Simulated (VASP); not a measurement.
Write the native input for VASP 6.6.1 that does the following.

```
Task                   : single point
Functional             : PBEsol
Potentials or basis    : VASP PAW PBE potentials, release 64 (Sr_sv, Ca_sv)
Cutoff                 : 520 eV
k mesh                 : 7 × 7 × 7
Occupations            : fermi-dirac, width 0.1 eV
Spin                   : no spin polarisation
Dipole correction      : no
Further INCAR settings : ALGO = Normal; EDIFF = 1e-06; NBANDS = 17
```

The structure of SrCa lies in POSCAR:

```
SrCa
1.0
    2.0122271616      1.1617598934      6.5907913421
   -2.0122271616      1.1617598934      6.5907913421
    0.0000000000     -2.3235197869      6.5907913421
Sr Ca
1 1
Direct
    0.5000000000      0.5000000000      0.5000000000
    0.0000000000      0.0000000000      0.0000000000
```

These files were run (other wordings do the same):

INCAR

```
PREC = Accurate
ENCUT = 520
EDIFF = 1E-6
ISMEAR = -1
SIGMA = 0.1
LREAL = False
LASPH = True
NELM = 100
ALGO = Normal
ISIF = 2
LWAVE = False
LCHARG = False
GGA = PS
NBANDS = 17
```

KPOINTS

```
regular mesh
0
Gamma
  7 7 7
```

Potentials or basis: VASP PAW PBE potentials, release 64 (Sr_sv, Ca_sv).

Launch:

```console
$ cat potpaw_PBE.64/Sr_sv/POTCAR potpaw_PBE.64/Ca_sv/POTCAR > POTCAR
$ mpirun -np 1 vasp_std > vasp.out
```

It gave:

The pressure is 0.0 GPa. The band gap on the k mesh is zero (bands 10 and 11 overlap by 0.08 eV).

Caveat: the PAW data sets were made with another functional, which shifts forces and pressure a little.

It took 99 s on 1 thread of AMD EPYC 9R45 96-Core Processor (Zen 5) (shared host), peak memory 0.38 GiB.
